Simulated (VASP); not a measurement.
# LaC2 (I4/mmm) in VASP: single point with PBEsol

Aim: the single point of LaC2 with PBEsol.

Everything below comes from runs of VASP 6.6.1. Logs are shortened: lines on timing, memory, paths and dates and some standing lists are left out, and cuts for length are marked.

**1. The cell of the first run**

The structure is tetragonal, space group I4/mmm (No. 139). Conventional cell: a = 3.934 Å, b = 3.934 Å, c = 6.572 Å, α = 90.00°, β = 90.00°, γ = 90.00°. La (site symmetry 4/mmm) has 10 C at 2.65 to 2.85 Å within 3.5 Å. Within 1.7 Å of C (site symmetry 4mm) lie 1 C at 1.27 Å.

**2. Single point, PBEsol**

Contents of INCAR:

```
PREC = Accurate
ENCUT = 600
EDIFF = 1E-6
ISMEAR = -1
SIGMA = 0.05
LREAL = False
LASPH = True
NELM = 200
ALGO = Normal
ISIF = 2
LWAVE = False
LCHARG = True
GGA = PS
LELF = True
LVHAR = True
NBANDS = 16
GGA_COMPAT = False
LMAXMIX = 6
```

Contents of KPOINTS:

```
regular mesh
0
Gamma
  8 8 8
```

Contents of POSCAR:

```
LaC2
1.0
   -1.9670000000      1.9670000000      3.2860000000
    1.9670000000     -1.9670000000      3.2860000000
    1.9670000000      1.9670000000     -3.2860000000
La C
1 2
Direct
    0.0000000000      0.0000000000      0.0000000000
    0.4030000000      0.4030000000      0.0000000000
    0.5970000000      0.5970000000      0.0000000000
```

Potentials or basis: VASP PAW PBE potentials, release 64 (La, C).

On the command line:

```sh
$ cat potpaw_PBE.64/La/POTCAR potpaw_PBE.64/C/POTCAR > POTCAR
$ mpirun -np 1 vasp_std > vasp.out
```

OUTCAR:

```text
PREC = Accurate
   ENCUT = 600
   EDIFF = 1E-6
   ISMEAR = -1
   LREAL = False
   LASPH = True
   NELM = 200
   ISIF = 2
   GGA = PS

 ion  position               nearest neighbor table
   1  0.000  0.000  0.000-   2 2.65   3 2.65   3 2.85   2 2.85   3 2.85   3 2.85   3 2.85   2 2.85
                             2 2.85   2 2.85
   2  0.403  0.403  0.000-   3 1.27   1 2.65   1 2.85   1 2.85   1 2.85   1 2.85
   3  0.597  0.597  0.000-   2 1.27   1 2.65   1 2.85   1 2.85   1 2.85   1 2.85

  LATTYP: Found a body centered tetragonal cell.
 ALAT       =     3.9340000000
 C/A-ratio  =     1.6705643111

  Lattice vectors:

 A1 = (  -1.9670000000,   1.9670000000,   3.2860000000)
 A2 = (   1.9670000000,  -1.9670000000,   3.2860000000)
 A3 = (   1.9670000000,   1.9670000000,  -3.2860000000)

Analysis of symmetry for initial positions (statically):
=====================================================================
 Subroutine PRICEL returns:
 Original cell was already a primitive cell.

 Routine SETGRP: Setting up the symmetry group for a
 body centered tetragonal supercell.

 Subroutine GETGRP returns: Found 16 space group operations
 (whereof 16 operations were pure point group operations)
 out of a pool of 16 trial point group operations.

The static configuration has the point symmetry D_4h.

Analysis of symmetry for dynamics (positions and initial velocities):
=====================================================================
 Subroutine PRICEL returns:
 Original cell was already a primitive cell.

 Routine SETGRP: Setting up the symmetry group for a
 body centered tetragonal supercell.

 Subroutine GETGRP returns: Found 16 space group operations
 (whereof 16 operations were pure point group operations)
 out of a pool of 16 trial point group operations.

The dynamic configuration has the point symmetry D_4h.

 Subroutine INISYM returns: Found 16 space group operations
 (whereof 16 operations are pure point group operations),
 and found     1 'primitive' translations

----------------------------------------------------------------------------------------

                                     Primitive cell

  volume of cell :      50.8553

  direct lattice vectors                    reciprocal lattice vectors
    -1.967000000  1.967000000  3.286000000     0.000000000  0.254194204  0.152160682
     1.967000000 -1.967000000  3.286000000     0.254194204  0.000000000  0.152160682
     1.967000000  1.967000000 -3.286000000     0.254194204  0.254194204  0.000000000

  length of vectors
     4.305342495  4.305342495  4.305342495     0.296255914  0.296255914  0.359484891

  position of ions in fractional coordinates (direct lattice)
     0.000000000  0.000000000  0.000000000
     0.403000000  0.403000000  0.000000000
     0.597000000  0.597000000  0.000000000

  ion indices of the primitive-cell ions
   primitive index   ion index
                 1           1
                 2           2
                 3           3

----------------------------------------------------------------------------------------

 KPOINTS: regular mesh

Automatic generation of k-mesh.
 Grid dimensions read from file:
 generate k-points for:    8    8    8

 Generating k-lattice:

  Cartesian coordinates                     Fractional coordinates (reciprocal lattice)
     0.000000000  0.031774276  0.019020085     0.125000000 -0.000000000  0.000000000
     0.031774276  0.000000000  0.019020085    -0.000000000  0.125000000  0.000000000
     0.031774276  0.031774276  0.000000000     0.000000000  0.000000000  0.125000000

  Length of vectors
     0.037031989  0.037031989  0.044935611

  Shift w.r.t. Gamma in fractional coordinates (k-lattice)
     0.000000000  0.000000000  0.000000000

 Subroutine IBZKPT returns following result:
 ===========================================

 Found     59 irreducible k-points:

 Following reciprocal coordinates:
            Coordinates               Weight
  0.000000  0.000000  0.000000      1.000000
  0.125000 -0.000000  0.000000      8.000000
  0.250000 -0.000000  0.000000      8.000000
  0.375000  0.000000 -0.000000      8.000000
  0.500000 -0.000000  0.000000      4.000000
  0.125000  0.125000  0.000000      8.000000
[... 16 lines left out ...]
  0.250000  0.125000  0.125000     16.000000
  0.375000  0.125000  0.125000      8.000000
 [... further k-points ...]
   k-points           NKPTS =     59   k-points in BZ     NKDIM =     59   number of bands    NBANDS=     16
   number of dos      NEDOS =    301   number of ions     NIONS =      3
   total plane-waves  NPLWV =  46656
   dimension x,y,z NGX =    36 NGY =   36 NGZ =   36
   dimension x,y,z NGXF=    72 NGYF=   72 NGZF=   72
   ions per type =               1   2
   NGX,Y,Z   is equivalent  to a cutoff of  13.90, 13.90, 13.90 a.u.
   NGXF,Y,Z  is equivalent  to a cutoff of  27.80, 27.80, 27.80 a.u.
 SYSTEM =  unknown system
   PREC   = accura    normal or accurate (medium, high low for compatibility)
   ISTART =      0    job   : 0-new  1-cont  2-samecut
   ICHARG =      2    charge: 1-file 2-atom 10-const
   ISPIN  =      1    spin polarized calculation?
   LNONCOLLINEAR =      F non collinear calculations
   LSORBIT =      F    spin-orbit coupling
   LASPH  =      T    aspherical Exc in radial PAW
   ENCUT  =  600.0 eV  44.10 Ry    6.64 a.u.   8.60  8.60  8.60*2*pi/ulx,y,z
   NELM   =    200;   NELMIN=  2; NELMDL= -5     # of ELM steps
   EDIFF  = 0.1E-05   stopping-criterion for ELM
   LREAL  =      F    real-space projection
[... 7 lines left out ...]
   TEBEG  =    0.0;   TEEND  =   0.0 temperature during run
   PSTRESS=    0.0 pullay stress
   NELECT =      19.0000    total number of electrons
   NUPDOWN=      -1.0000    fix difference up-down
   EMIN   =  10.00;   EMAX   =-10.00  energy-range for DOS
   EFERMI =   0.00;   METHOD = LEGACY
   ISMEAR =    -1;   SIGMA  =   0.05  broadening in eV -4-tet -1-fermi 0-gaus
   EFERMI_NEDOS =   21; number of points for ismear=-14 and -15
   IALGO  =     38    algorithm
   IMIX   =      4    mixing-type and parameters
     AMIX     =   0.40;   BMIX     =  1.00
     AMIX_MAG =   1.60;   BMIX_MAG =  1.00
  volume/ion in A,a.u.               =      16.95       114.40
  Fermi-wavevector in a.u.,A,eV,Ry     =   1.179091  2.228159 18.915571  1.390255
  Thomas-Fermi vector in A             =   2.315408
   LORBIT       =      0    0 simple, 1 ext, 2 COOP (PROOUT), +10 PAW based schemes
   GGA     = PS    functional components
   LHFCALC =     F    Hartree Fock is set to
   AEXX    =    0.0000 exact exchange contribution
   IVDW    =     0    specifies the selected vdW correction
   LEPSILON=     F    determine dielectric tensor
   LRPA    =     F    only Hartree local field effects (RPA)
 non-spin polarized calculation
  energy-cutoff  :      600.00
  volume of cell :       50.86
 maximum number of plane-waves:      1710
 NGX is ok and might be reduce to    36
   NGX = 17   NGY = 17   NGZ = 17

 number of electron      19.0000000 magnetization

 Free energy of the ion-electron system (eV)
  ---------------------------------------------------
  ext. energy  EPLUGINS =         0.00000000
  ---------------------------------------------------
  free energy    TOTEN  =       -25.00868672 eV

  energy without entropy =      -25.00107789  energy(sigma->0) =      -25.00488231

 E-fermi :   7.2192     XC(G=0): -10.3956

 val. band max:        7.2089205760   @ k =   0.1250  -0.0000   0.0000
 cond. band min:       7.2838814507   @ k =  -0.3750  -0.3750   0.2500
 fundamental gap:      0.0749608747
 Fermi energy:         7.2191916529

 k-point     1 :       0.0000    0.0000    0.0000
  band No.  band energies     occupation
      1     -25.2433      2.00000
      2      -8.7776      2.00000
      3      -8.7776      2.00000
      4      -8.6377      2.00000
      5      -7.6303      2.00000
      6       2.3596      2.00000
[... 8 lines left out ...]
     15       9.8299      0.00000
     16       9.8974      0.00000

 k-point     2 :       0.1250   -0.0000    0.0000
  band No.  band energies     occupation
      1     -25.2320      2.00000
      2      -9.1288      2.00000
      3      -8.7716      2.00000
      4      -8.6737      2.00000
      5      -7.2749      2.00000
      6       1.7446      2.00000
[... 8 lines left out ...]
     15       9.8432      0.00000
     16       9.8699      0.00000

 k-point     3 :       0.2500   -0.0000    0.0000
  band No.  band energies     occupation
      1     -25.2044      2.00000
      2      -9.6765      2.00000
      3      -8.7567      2.00000
      4      -8.7337      2.00000
      5      -6.7413      2.00000
      6       1.1984      2.00000
[... 8 lines left out ...]
     15       9.8678      0.00000
     16       9.8820      0.00000

 k-point     4 :       0.3750    0.0000   -0.0000
  band No.  band energies     occupation
      1     -25.1766      2.00000
      2     -10.0748      2.00000
      3      -8.7910      2.00000
      4      -8.7415      2.00000
      5      -6.3556      2.00000
      6       0.8091      2.00000
[... 8 lines left out ...]
     15       9.8894      0.00000
     16       9.9072      0.00000
[... 324 lines left out ...]
 k-point    22 :       0.1250    0.1250    0.1250
  band No.  band energies     occupation
      1     -25.1775      2.00000
      2      -9.6842      2.00000
      3      -9.0489      2.00000
      4      -8.7478      2.00000
      5      -6.7283      2.00000
      6       1.2815      2.00000
[... 8 lines left out ...]
     15       9.8026      0.00000
     16       9.9888      0.00000

 k-point    23 :       0.2500    0.1250    0.1250
  band No.  band energies     occupation
      1     -25.1536      2.00000
      2      -9.8323      2.00000
      3      -9.0906      2.00000
      4      -8.7954      2.00000
      5      -6.7566      2.00000
      6       1.0398      2.00000
[... 8 lines left out ...]
     15       9.8182      0.00000
     16       9.9474      0.00000

 k-point    24 :       0.3750    0.1250    0.1250
  band No.  band energies     occupation
      1     -25.1437      2.00000
      2      -9.9095      2.00000
      3      -9.0702      2.00000
      4      -8.8262      2.00000
      5      -6.7810      2.00000
      6       0.9547      2.00000
[... 8 lines left out ...]
     15       9.8348      0.00000
     16       9.9169      0.00000

 [... further k-points ...]

------------------------ aborting loop because EDIFF is reached ----------------------------------------

  FORCE on cell =-STRESS in cart. coord.  units (eV):
  Direction    XX          YY          ZZ          XY          YZ          ZX
  --------------------------------------------------------------------------------------
  -------------------------------------------------------------------------------------
  Total       -0.8398749     -0.8398749      0.6211328      0.0000000     -0.0000000      0.0000000
  in kB      -26.4599443    -26.4599443     19.5685573      0.0000000     -0.0000000      0.0000000
  external PRESSURE =     -11.1171104 kB  Pullay stress =       0.0000000 kB

 VOLUME and BASIS-vectors are now :
 -----------------------------------------------------------------------------
  energy-cutoff  :      600.00
  volume of cell :       50.86
      direct lattice vectors                 reciprocal lattice vectors
    -1.967000000  1.967000000  3.286000000     0.000000000  0.254194204  0.152160682
     1.967000000 -1.967000000  3.286000000     0.254194204  0.000000000  0.152160682
     1.967000000  1.967000000 -3.286000000     0.254194204  0.254194204  0.000000000

 POSITION                                       TOTAL-FORCE (eV/Angst)
 -----------------------------------------------------------------------------------
      0.00000      0.00000      0.00000        -0.000000     -0.000000     -0.000000
      0.00000      0.00000      2.64852         0.000000      0.000000     -1.420045
      0.00000      0.00000      3.92348        -0.000000     -0.000000      1.420045
 -----------------------------------------------------------------------------------
    total drift:                                0.000000     -0.000000      0.000000

  FREE ENERGIE OF THE ION-ELECTRON SYSTEM (eV)
  ---------------------------------------------------
  free  energy   TOTEN  =       -25.0086867236 eV

  energy  without entropy=      -25.0010778927  energy(sigma->0) =      -25.00488231
```

Wall time 70 s (1 thread of Intel Xeon (Emerald Rapids), shared host); peak memory 0.26 GiB.

Results:

- Free energy: -25.0087 eV
- Pressure: -1.1 GPa
- Largest force: 1.420 eV/Å
- Band gap on the k mesh: zero (an odd number of electrons rules out a gap without spin polarisation)

Forces on the atoms (eV/Å):
```
La   0.000  0.000  0.000
C    0.000  0.000 -1.420
C    0.000  0.000  1.420
```

Stress tensor (GPa, compression positive):
```
-2.65  0.00  0.00
 0.00 -2.65  0.00
 0.00  0.00  1.96
```

Levels at points of the mesh, in eV from the Fermi level:
```csv
k point,band 7,band 8,band 9,band 10,band 11,band 12,band 13,band 14
"(0.00, 0.00, 0.00)",-4.82,-3.29,-3.29,-0.06,-0.06,0.49,1.97,2.59
"(0.50, 0.00, 0.00)",-5.00,-4.65,-2.27,1.12,1.59,2.11,2.54,2.57
"(0.50, 0.50, 0.00)",-3.64,-3.47,-3.17,-2.23,2.23,2.30,2.35,2.51
"(0.50, 0.50, 0.50)",-3.46,-3.46,-2.70,-0.76,2.39,2.41,2.44,2.44
```

Caveat: the PAW data sets were made with another functional, which shifts forces and pressure a little; spin-orbit coupling is left out, which moves the levels of the heavy elements; an odd number of electrons without spin polarisation forces a metal; a magnetic or distorted state may lie lower.

The gap in the log of VASP goes by the Fermi energy; the results here count the filled bands.